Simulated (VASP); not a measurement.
# SnBr2: band edges, masses and strain, part 8 of 11

The runs below take SnBr2 at its given cell and follow the band edges through several levels. The start is a computed cell from the Materials Project.

VASP 6.6.1, plane waves and PAW; the level of theory is named at each step.

So far, least gap on mesh and path (eV): step 3 (bands on a dense mesh) 1.75; step 8 (bands on the mesh of the strain series) 1.75; step 10 (bands of the strained cell, strain hydrostatic -0.5 %) 1.76; step 12 (bands of the strained cell, strain hydrostatic 0.5 %) 1.74; step 14 (bands of the strained cell, strain along x -0.5 %) 1.76.

### Step 15. Strained cell, atoms relaxed, strain along x 0.5 %

Level of this step: PBEsol; plane waves and PAW (Sn_d, Br) (VASP).

INCAR

```
SYSTEM = SnBr2
PREC = Accurate
ENCUT = 400
EDIFF = 1E-06
NELM = 100
ISMEAR = 0
SIGMA = 0.02
LREAL = .FALSE.
ALGO = Normal
GGA = PS
NBANDS = 20
LORBIT = 11
LWAVE = .FALSE.
LCHARG = .FALSE.
KPAR = 4
IBRION = 2
NSW = 30
ISIF = 2
EDIFFG = -0.003
```

POSCAR

```
SnBr2
1.0
    4.3514588530      0.0000000000      0.0000000000
   -2.1757294265      3.7497252830      0.0000000000
    0.0000000000      0.0000000000      6.5599050000
Sn Br
1 2
Direct
    0.0000000000      0.0000000000      0.5000000000
    0.6666666670      0.3333333330      0.2505099440
    0.3333333330      0.6666666670      0.7494900560
```

KPOINTS

```
Automatic mesh
0
Gamma
8 8 4
0 0 0
```

PAW data sets: Sn_d and Br (PBE family, release 64).

Run with:

```
$ mpirun -np 4 vasp_std
```

Log:

```text
[... set-up lines as in an earlier step ...]
 entering main loop
       N       E                     dE             d eps       ncg     rms          rms(c)
DAV:   1     0.217309612224E+03    0.21731E+03   -0.11524E+04  3140   0.125E+03
DAV:   2     0.148436675456E+02   -0.20247E+03   -0.19474E+03  3660   0.317E+02
DAV:   3    -0.962183343448E+01   -0.24466E+02   -0.24132E+02  3776   0.113E+02
DAV:   4    -0.104020017675E+02   -0.78017E+00   -0.77877E+00  3620   0.239E+01
[...]
DAV:  11    -0.101442516967E+02   -0.40862E-04   -0.77307E-05  3548   0.584E-02    0.604E-03
DAV:  12    -0.101442530336E+02   -0.13370E-05   -0.93185E-06  3712   0.195E-02    0.350E-03
DAV:  13    -0.101442533986E+02   -0.36502E-06   -0.65957E-07  2684   0.482E-03
   1 F= -.10144253E+02 E0= -.10144253E+02  d E =-.101443E+02
[... from here on, the cycles between the ionic steps are left out ...]
   2 F= -.10144318E+02 E0= -.10144318E+02  d E =-.642678E-04
   3 F= -.10144437E+02 E0= -.10144437E+02  d E =-.184030E-03
   4 F= -.10144353E+02 E0= -.10144353E+02  d E =-.992938E-04
   5 F= -.10144458E+02 E0= -.10144458E+02  d E =-.204301E-03
   6 F= -.10144458E+02 E0= -.10144458E+02  d E =-.204169E-03
   7 F= -.10144459E+02 E0= -.10144459E+02  d E =-.174931E-05
 trial-energy change:   -0.000002  1 .order   -0.000002   -0.000002   -0.000001
 step:   6.7746(harm=  6.7746)  dis= 0.00104  next Energy=   -10.144461 (dE=-0.362E-05)
 reached required accuracy - stopping structural energy minimisation
```

It took 32 s on 4 MPI ranks of Intel Xeon 6975P-C (Granite Rapids), shared host; peak memory 1.1 GiB.

From OUTCAR (step 15):

```text
  Total       -0.3583683     -0.2886237     -0.0973249      0.0000000      0.0104979      0.0000000
  in kB       -5.3642406     -4.3202686     -1.4568089      0.0000000      0.1571385      0.0000000
  external PRESSURE =      -3.7137727 kB  Pullay stress =       0.0000000 kB

 POSITION                                       TOTAL-FORCE (eV/Angst)
 -----------------------------------------------------------------------------------
      0.00000      0.00000      3.27995         0.000000      0.000000      0.000000
      2.17573      1.24649      1.64999         0.000000     -0.002234     -0.000800
     -0.00000      2.50324      4.90991         0.000000      0.002234      0.000800
 -----------------------------------------------------------------------------------
    total drift:                               -0.000000     -0.000000      0.000000

  FREE ENERGIE OF THE ION-ELECTRON SYSTEM (eV)
  ---------------------------------------------------
  free  energy   TOTEN  =       -10.1444593173 eV

  energy  without entropy=      -10.1444593173  energy(sigma->0) =      -10.14445932

[... 2 parts as in an earlier step ...]

[... 2 further parts left out ...]
[key lines of the parts left out:]
E-fermi :   1.3210
```

Step by step:

```csv
step,energy less that of the first step (eV),largest force (eV/Å)
1,0.0000,0.0269
2,-0.0001,0.0220
3,-0.0002,0.0088
4,-0.0001,0.0199
5,-0.0002,0.0034
6,-0.0002,0.0033
7,-0.0002,0.0024
```

The relaxed structure:

```cif
data_structure
_symmetry_space_group_name_H-M 'P 1'
_symmetry_Int_Tables_number 1
_cell_length_a 4.3515
_cell_length_b 4.3352
_cell_length_c 6.5599
_cell_angle_alpha 90.000
_cell_angle_beta 90.000
_cell_angle_gamma 120.124
_cell_volume 107.04
loop_
_atom_site_label
_atom_site_type_symbol
_atom_site_fract_x
_atom_site_fract_y
_atom_site_fract_z
_atom_site_occupancy
Sn1 Sn 0.00000 0.00000 0.50000 1
Br2 Br 0.66621 0.33242 0.25153 1
Br3 Br 0.33379 0.66758 0.74847 1
```

From the first step to the last the energy fell by 0.000 eV, and the largest move was 0.007 Å (Br3 and 1 other atom alike).

### Step 16. Bands of the strained cell, strain along x 0.5 %

INCAR: that of step 15 with these lines changed.

```diff
@@ -10,3 +10,3 @@
 GGA = PS
-NBANDS = 20
+NBANDS = 27
 LORBIT = 11
@@ -15,5 +15,2 @@
 KPAR = 4
-IBRION = 2
-NSW = 30
 ISIF = 2
-EDIFFG = -0.003
```

POSCAR

```
SnBr2
1.0
    4.3514588530      0.0000000000      0.0000000000
   -2.1757294265      3.7497252830      0.0000000000
    0.0000000000      0.0000000000      6.5599050000
Sn Br
1 2
Direct
    0.0000000000      0.0000000000      0.5000000000
    0.6662105669      0.3324211329      0.2515268389
    0.3337894331      0.6675788671      0.7484731611
```

KPOINTS is that of step 15.

KPOINTS_OPT

```
Line mode
16
Line-mode
Reciprocal
  0.00000000   0.00000000   0.00000000 GAMMA
  0.66833750  -0.33416875   0.00000000 X

  0.66833750  -0.33416875   0.00000000 X
  0.50000000   0.00000000   0.00000000 S

  0.50000000   0.00000000   0.00000000 S
  0.50000000   0.00000000   0.50000000 R

  0.50000000   0.00000000   0.50000000 R
  0.66833750  -0.33416875   0.50000000 A

  0.66833750  -0.33416875   0.50000000 A
  0.00000000   0.00000000   0.50000000 Z

  0.00000000   0.00000000   0.50000000 Z
  0.00000000   0.00000000   0.00000000 GAMMA

  0.00000000   0.00000000   0.00000000 GAMMA
  0.00000000   0.50000000   0.00000000 Y

  0.00000000   0.50000000   0.00000000 Y
  0.33166250   0.33416875   0.00000000 X1

  0.33166250   0.33416875   0.00000000 X1
  0.33166250   0.33416875   0.50000000 A1

  0.33166250   0.33416875   0.50000000 A1
  0.00000000   0.50000000   0.50000000 T

  0.00000000   0.50000000   0.50000000 T
  0.00000000   0.50000000   0.00000000 Y

  0.00000000   0.00000000   0.50000000 Z
  0.00000000   0.50000000   0.50000000 T
```

Run with:

```
$ mpirun -np 4 vasp_std
```

Log:

```text
[... set-up lines as in an earlier step ...]
 entering main loop
       N       E                     dE             d eps       ncg     rms          rms(c)
DAV:   1     0.218687044979E+03    0.21869E+03   -0.10869E+04  4340   0.918E+02
DAV:   2     0.191778748602E+02   -0.19951E+03   -0.18495E+03  4504   0.277E+02
DAV:   3    -0.946275073918E+01   -0.28641E+02   -0.28223E+02  5200   0.978E+01
DAV:   4    -0.103986821127E+02   -0.93593E+00   -0.93463E+00  5003   0.202E+01
[...]
DAV:  10    -0.101444159210E+02   -0.12075E-03   -0.26799E-04  4739   0.791E-02    0.402E-02
DAV:  11    -0.101444588013E+02   -0.42880E-04   -0.86302E-05  4871   0.503E-02    0.105E-02
DAV:  12    -0.101444584827E+02    0.31862E-06   -0.89724E-06  5215   0.167E-02
   1 F= -.10144458E+02 E0= -.10144458E+02  d E =-.140434E-15
 Start KPOINTS_OPT (optional k-point list driver)
k-point batch [1-78\192]
       N       E                     dE             ncg
DAV:   1    -0.291491393284E+04   -0.51946E+05     4405
DAV:   2    -0.185412542357E+05   -0.15626E+05     4516
DAV:   3    -0.208157469898E+05   -0.22745E+04     5172
DAV:   4    -0.208934414056E+05   -0.77694E+02     5117
DAV:   5    -0.208950488413E+05   -0.16074E+01     6014
DAV:   6    -0.208950888994E+05   -0.40058E-01     5266
DAV:   7    -0.208950917129E+05   -0.28135E-02     6647
DAV:   8    -0.208950917235E+05   -0.10541E-04     4379
DAV:   9    -0.208950917238E+05   -0.30026E-06     3992
[...]
k-point batch [157-192\192]
       N       E                     dE             ncg
DAV:   1     0.302444041447E+05   -0.22754E+05     2026
DAV:   2     0.230925024551E+05   -0.71519E+04     2094
DAV:   3     0.220843807861E+05   -0.10081E+04     2336
DAV:   4     0.220518605243E+05   -0.32520E+02     2316
DAV:   5     0.220511883886E+05   -0.67214E+00     2779
DAV:   6     0.220511726262E+05   -0.15762E-01     2475
DAV:   7     0.220511716145E+05   -0.10117E-02     3030
DAV:   8     0.220511716103E+05   -0.41450E-05     2043
DAV:   9     0.220511716102E+05   -0.14135E-06     1875
```

Elapsed: 34 s, on 4 MPI ranks; peak memory 1.3 GiB.

OUTCAR, selected parts (step 16):

```text
  Total       -0.3569532     -0.2886223     -0.0956376      0.0000000      0.0097103      0.0000000
  in kB       -5.3430596     -4.3202469     -1.4315529      0.0000000      0.1453489      0.0000000
  external PRESSURE =      -3.6982865 kB  Pullay stress =       0.0000000 kB

 POSITION                                       TOTAL-FORCE (eV/Angst)
 -----------------------------------------------------------------------------------
      0.00000      0.00000      3.27995         0.000000      0.000000      0.000000
      2.17573      1.24649      1.64999        -0.000000     -0.002279     -0.000142
     -0.00000      2.50324      4.90991         0.000000      0.002279      0.000142
 -----------------------------------------------------------------------------------
    total drift:                               -0.000000     -0.000000      0.000000

  FREE ENERGIE OF THE ION-ELECTRON SYSTEM (eV)
  ---------------------------------------------------
  free  energy   TOTEN  =       -10.1444584827 eV

  energy  without entropy=      -10.1444584827  energy(sigma->0) =      -10.14445848

[... 2 parts as in an earlier step ...]

[... 1 further part left out ...]
[key lines of the parts left out:]
E-fermi :   1.2630
```

The electronic bands at the labelled points (eV, zero at the valence-band top; v1 is the highest filled band, c1 the lowest empty one):

```
          point     v4     v3     v2     v1    c1    c2    c3    c4
              Γ  -1.83  -1.82  -1.39  -1.19  1.96  3.45  3.47  6.59
0.53 of the way  -2.19  -2.09  -1.53  -0.22  3.22  3.34  4.09  6.51
              X  -2.93  -2.09  -2.08  -0.34  4.14  4.15  4.40  6.67
0.47 of the way  -2.79  -2.03  -1.92  -0.36  3.42  4.11  4.57  6.03
              S  -2.80  -1.87  -1.67  -0.49  2.72  4.04  4.68  5.60
0.47 of the way  -2.65  -1.75  -1.74  -0.61  2.83  4.14  4.45  5.86
              R  -2.37  -1.86  -1.80  -0.64  2.94  4.19  4.28  6.20
0.47 of the way  -2.73  -1.72  -1.62  -0.31  3.25  3.92  4.22  6.66
              A  -3.17  -1.58  -1.58   0.00  3.57  3.58  4.28  7.72
0.47 of the way  -2.39  -1.79  -1.78  -0.26  3.09  3.69  4.12  6.62
              Z  -1.95  -1.74  -1.73  -0.33  1.74  3.33  3.35  7.50
0.47 of the way  -1.92  -1.77  -1.76  -0.59  1.85  3.38  3.40  6.96
              Γ  -1.83  -1.82  -1.39  -1.19  1.96  3.45  3.47  6.59
0.53 of the way  -2.56  -1.64  -1.53  -0.29  2.58  3.69  3.85  6.29
              Y  -2.78  -1.88  -1.68  -0.52  2.69  4.02  4.68  5.60
0.53 of the way  -2.77  -2.03  -1.93  -0.38  3.38  4.10  4.58  6.02
             X1  -2.93  -2.09  -2.08  -0.34  4.14  4.15  4.40  6.67
0.47 of the way  -3.04  -1.84  -1.84  -0.18  3.87  3.89  4.34  6.96
             A1  -3.17  -1.58  -1.58   0.00  3.57  3.58  4.28  7.72
0.47 of the way  -2.80  -1.70  -1.60  -0.26  3.29  3.85  4.22  6.78
              T  -2.36  -1.88  -1.80  -0.65  2.91  4.19  4.26  6.21
0.53 of the way  -2.64  -1.76  -1.75  -0.63  2.80  4.13  4.45  5.87
              Y  -2.78  -1.88  -1.68  -0.52  2.69  4.02  4.68  5.60
      jump to Z  -1.95  -1.74  -1.73  -0.33  1.74  3.33  3.35  7.50
0.53 of the way  -2.21  -1.96  -1.79  -0.41  2.76  3.92  3.94  6.48
              T  -2.36  -1.88  -1.80  -0.65  2.91  4.19  4.26  6.21
```

Of the projections kept (Sn, Br), the largest for each band there; the rest of the weight can lie on other orbitals:

| point | v4 | v3 | v2 | v1 | c1 | c2 | c3 | c4 |
| --- | --- | --- | --- | --- | --- | --- | --- | --- |
| Γ | Br 0.97 | Br 0.97 | Br 0.95 | Br 0.68 | Sn 0.78 | Sn 0.80 | Sn 0.80 | Br 0.55 |
| X | Br 0.81 | Br 0.98 | Br 0.98 | Br 0.68 | Sn 0.53 | Sn 0.53 | Sn 0.61 | Br 0.77 |
| S | Br 0.87 | Br 0.96 | Br 0.97 | Br 0.67 | Sn 0.66 | Sn 0.68 | Sn 0.53 | Br 0.63 |
| R | Br 0.85 | Br 0.97 | Br 0.95 | Br 0.68 | Sn 0.55 | Sn 0.64 | Sn 0.65 | Br 0.59 |
| A | Br 0.82 | Br 0.98 | Br 0.98 | Br 0.70 | Sn 0.60 | Sn 0.61 | Sn 0.63 | Br 0.82 |
| Z | Br 0.91 | Br 0.97 | Br 0.97 | Br 0.72 | Sn 0.82 | Sn 0.82 | Sn 0.82 | Br 0.60 |

For the least gap on mesh and path, step 8 gave 1.75 eV; this run, with strain along x 0.5 %, gives 1.74 eV.

### Step 17. Strained cell, atoms relaxed

INCAR: that of step 16 with these lines changed.

```diff
@@ -10,3 +10,3 @@
 GGA = PS
-NBANDS = 27
+NBANDS = 20
 LORBIT = 11
@@ -15,2 +15,5 @@
 KPAR = 4
+IBRION = 2
+NSW = 30
 ISIF = 2
+EDIFFG = -0.003
```

POSCAR

```
SnBr2
1.0
    4.3298098040      0.0000000000      0.0000000000
   -2.1649049020      3.7309766566      0.0000000000
    0.0000000000      0.0000000000      6.5599050000
Sn Br
1 2
Direct
    0.0000000000      0.0000000000      0.5000000000
    0.6666666670      0.3333333330      0.2505099440
    0.3333333330      0.6666666670      0.7494900560
```

KPOINTS is that of step 16.

Run with:

```
$ mpirun -np 4 vasp_std
```

Log:

```text
[... set-up lines as in an earlier step ...]
 entering main loop
       N       E                     dE             d eps       ncg     rms          rms(c)
DAV:   1     0.216511215048E+03    0.21651E+03   -0.11563E+04  3124   0.125E+03
DAV:   2     0.149805271935E+02   -0.20153E+03   -0.19349E+03  3628   0.316E+02
DAV:   3    -0.959594024447E+01   -0.24576E+02   -0.24173E+02  3724   0.114E+02
DAV:   4    -0.103925700945E+02   -0.79663E+00   -0.79531E+00  3636   0.241E+01
[...]
DAV:  11    -0.101465764763E+02   -0.37535E-04   -0.71638E-05  3592   0.571E-02    0.637E-03
DAV:  12    -0.101465780204E+02   -0.15441E-05   -0.87733E-06  3700   0.188E-02    0.353E-03
DAV:  13    -0.101465783411E+02   -0.32073E-06   -0.60811E-07  2640   0.456E-03
   1 F= -.10146578E+02 E0= -.10146578E+02  d E =-.101466E+02
[... from here on, the cycles between the ionic steps are left out ...]
   2 F= -.10146646E+02 E0= -.10146646E+02  d E =-.675350E-04
   3 F= -.10146768E+02 E0= -.10146768E+02  d E =-.189811E-03
   4 F= -.10146663E+02 E0= -.10146663E+02  d E =-.846561E-04
   5 F= -.10146785E+02 E0= -.10146785E+02  d E =-.207026E-03
   6 F= -.10146786E+02 E0= -.10146786E+02  d E =-.207172E-03
   7 F= -.10146787E+02 E0= -.10146787E+02  d E =-.156883E-05
 trial-energy change:   -0.000002  1 .order   -0.000001   -0.000002   -0.000001
 step:   4.4972(harm=  4.4972)  dis= 0.00063  next Energy=   -10.146788 (dE=-0.206E-05)
 reached required accuracy - stopping structural energy minimisation
```

Wall time 32 s (4 MPI ranks); peak memory 1.1 GiB; 2.1 min of CPU time.

OUTCAR, selected parts (step 17):

```text
  Total       -0.2519444     -0.1821115     -0.0853892      0.0000000      0.0106390      0.0000000
  in kB       -3.8091348     -2.7533344     -1.2909957      0.0000000      0.1608504      0.0000000
  external PRESSURE =      -2.6178216 kB  Pullay stress =       0.0000000 kB

 POSITION                                       TOTAL-FORCE (eV/Angst)
 -----------------------------------------------------------------------------------
      0.00000      0.00000      3.27995         0.000000      0.000000      0.000000
      2.16490      1.24013      1.63669         0.000000     -0.001648      0.000631
     -0.00000      2.49085      4.92321        -0.000000      0.001648     -0.000631
 -----------------------------------------------------------------------------------
    total drift:                               -0.000000      0.000000      0.000000

  FREE ENERGIE OF THE ION-ELECTRON SYSTEM (eV)
  ---------------------------------------------------
  free  energy   TOTEN  =       -10.1467870824 eV

  energy  without entropy=      -10.1467870824  energy(sigma->0) =      -10.14678708

[... 2 parts as in an earlier step ...]

[... 2 further parts left out ...]
[key lines of the parts left out:]
E-fermi :   1.3529
```

(Continued in part 9 of 11.)

[Lines on the potential files, build, host, timing and source positions are cut from VASP's logs without a mark.]

[Logs are printed without paths, hosts, clocks, repeated set-up lines and the standing remarks that a program may print on its own settings, such as how far it seeks lower states.]

[Hosts, paths, dates, database ids (printed as entryN), source tags and the programs' standing remarks are cut or masked in the printed files.]

[In band tables of VASP the shares of atoms and orbitals are scaled to a sum of 1 inside the atoms' spheres.]
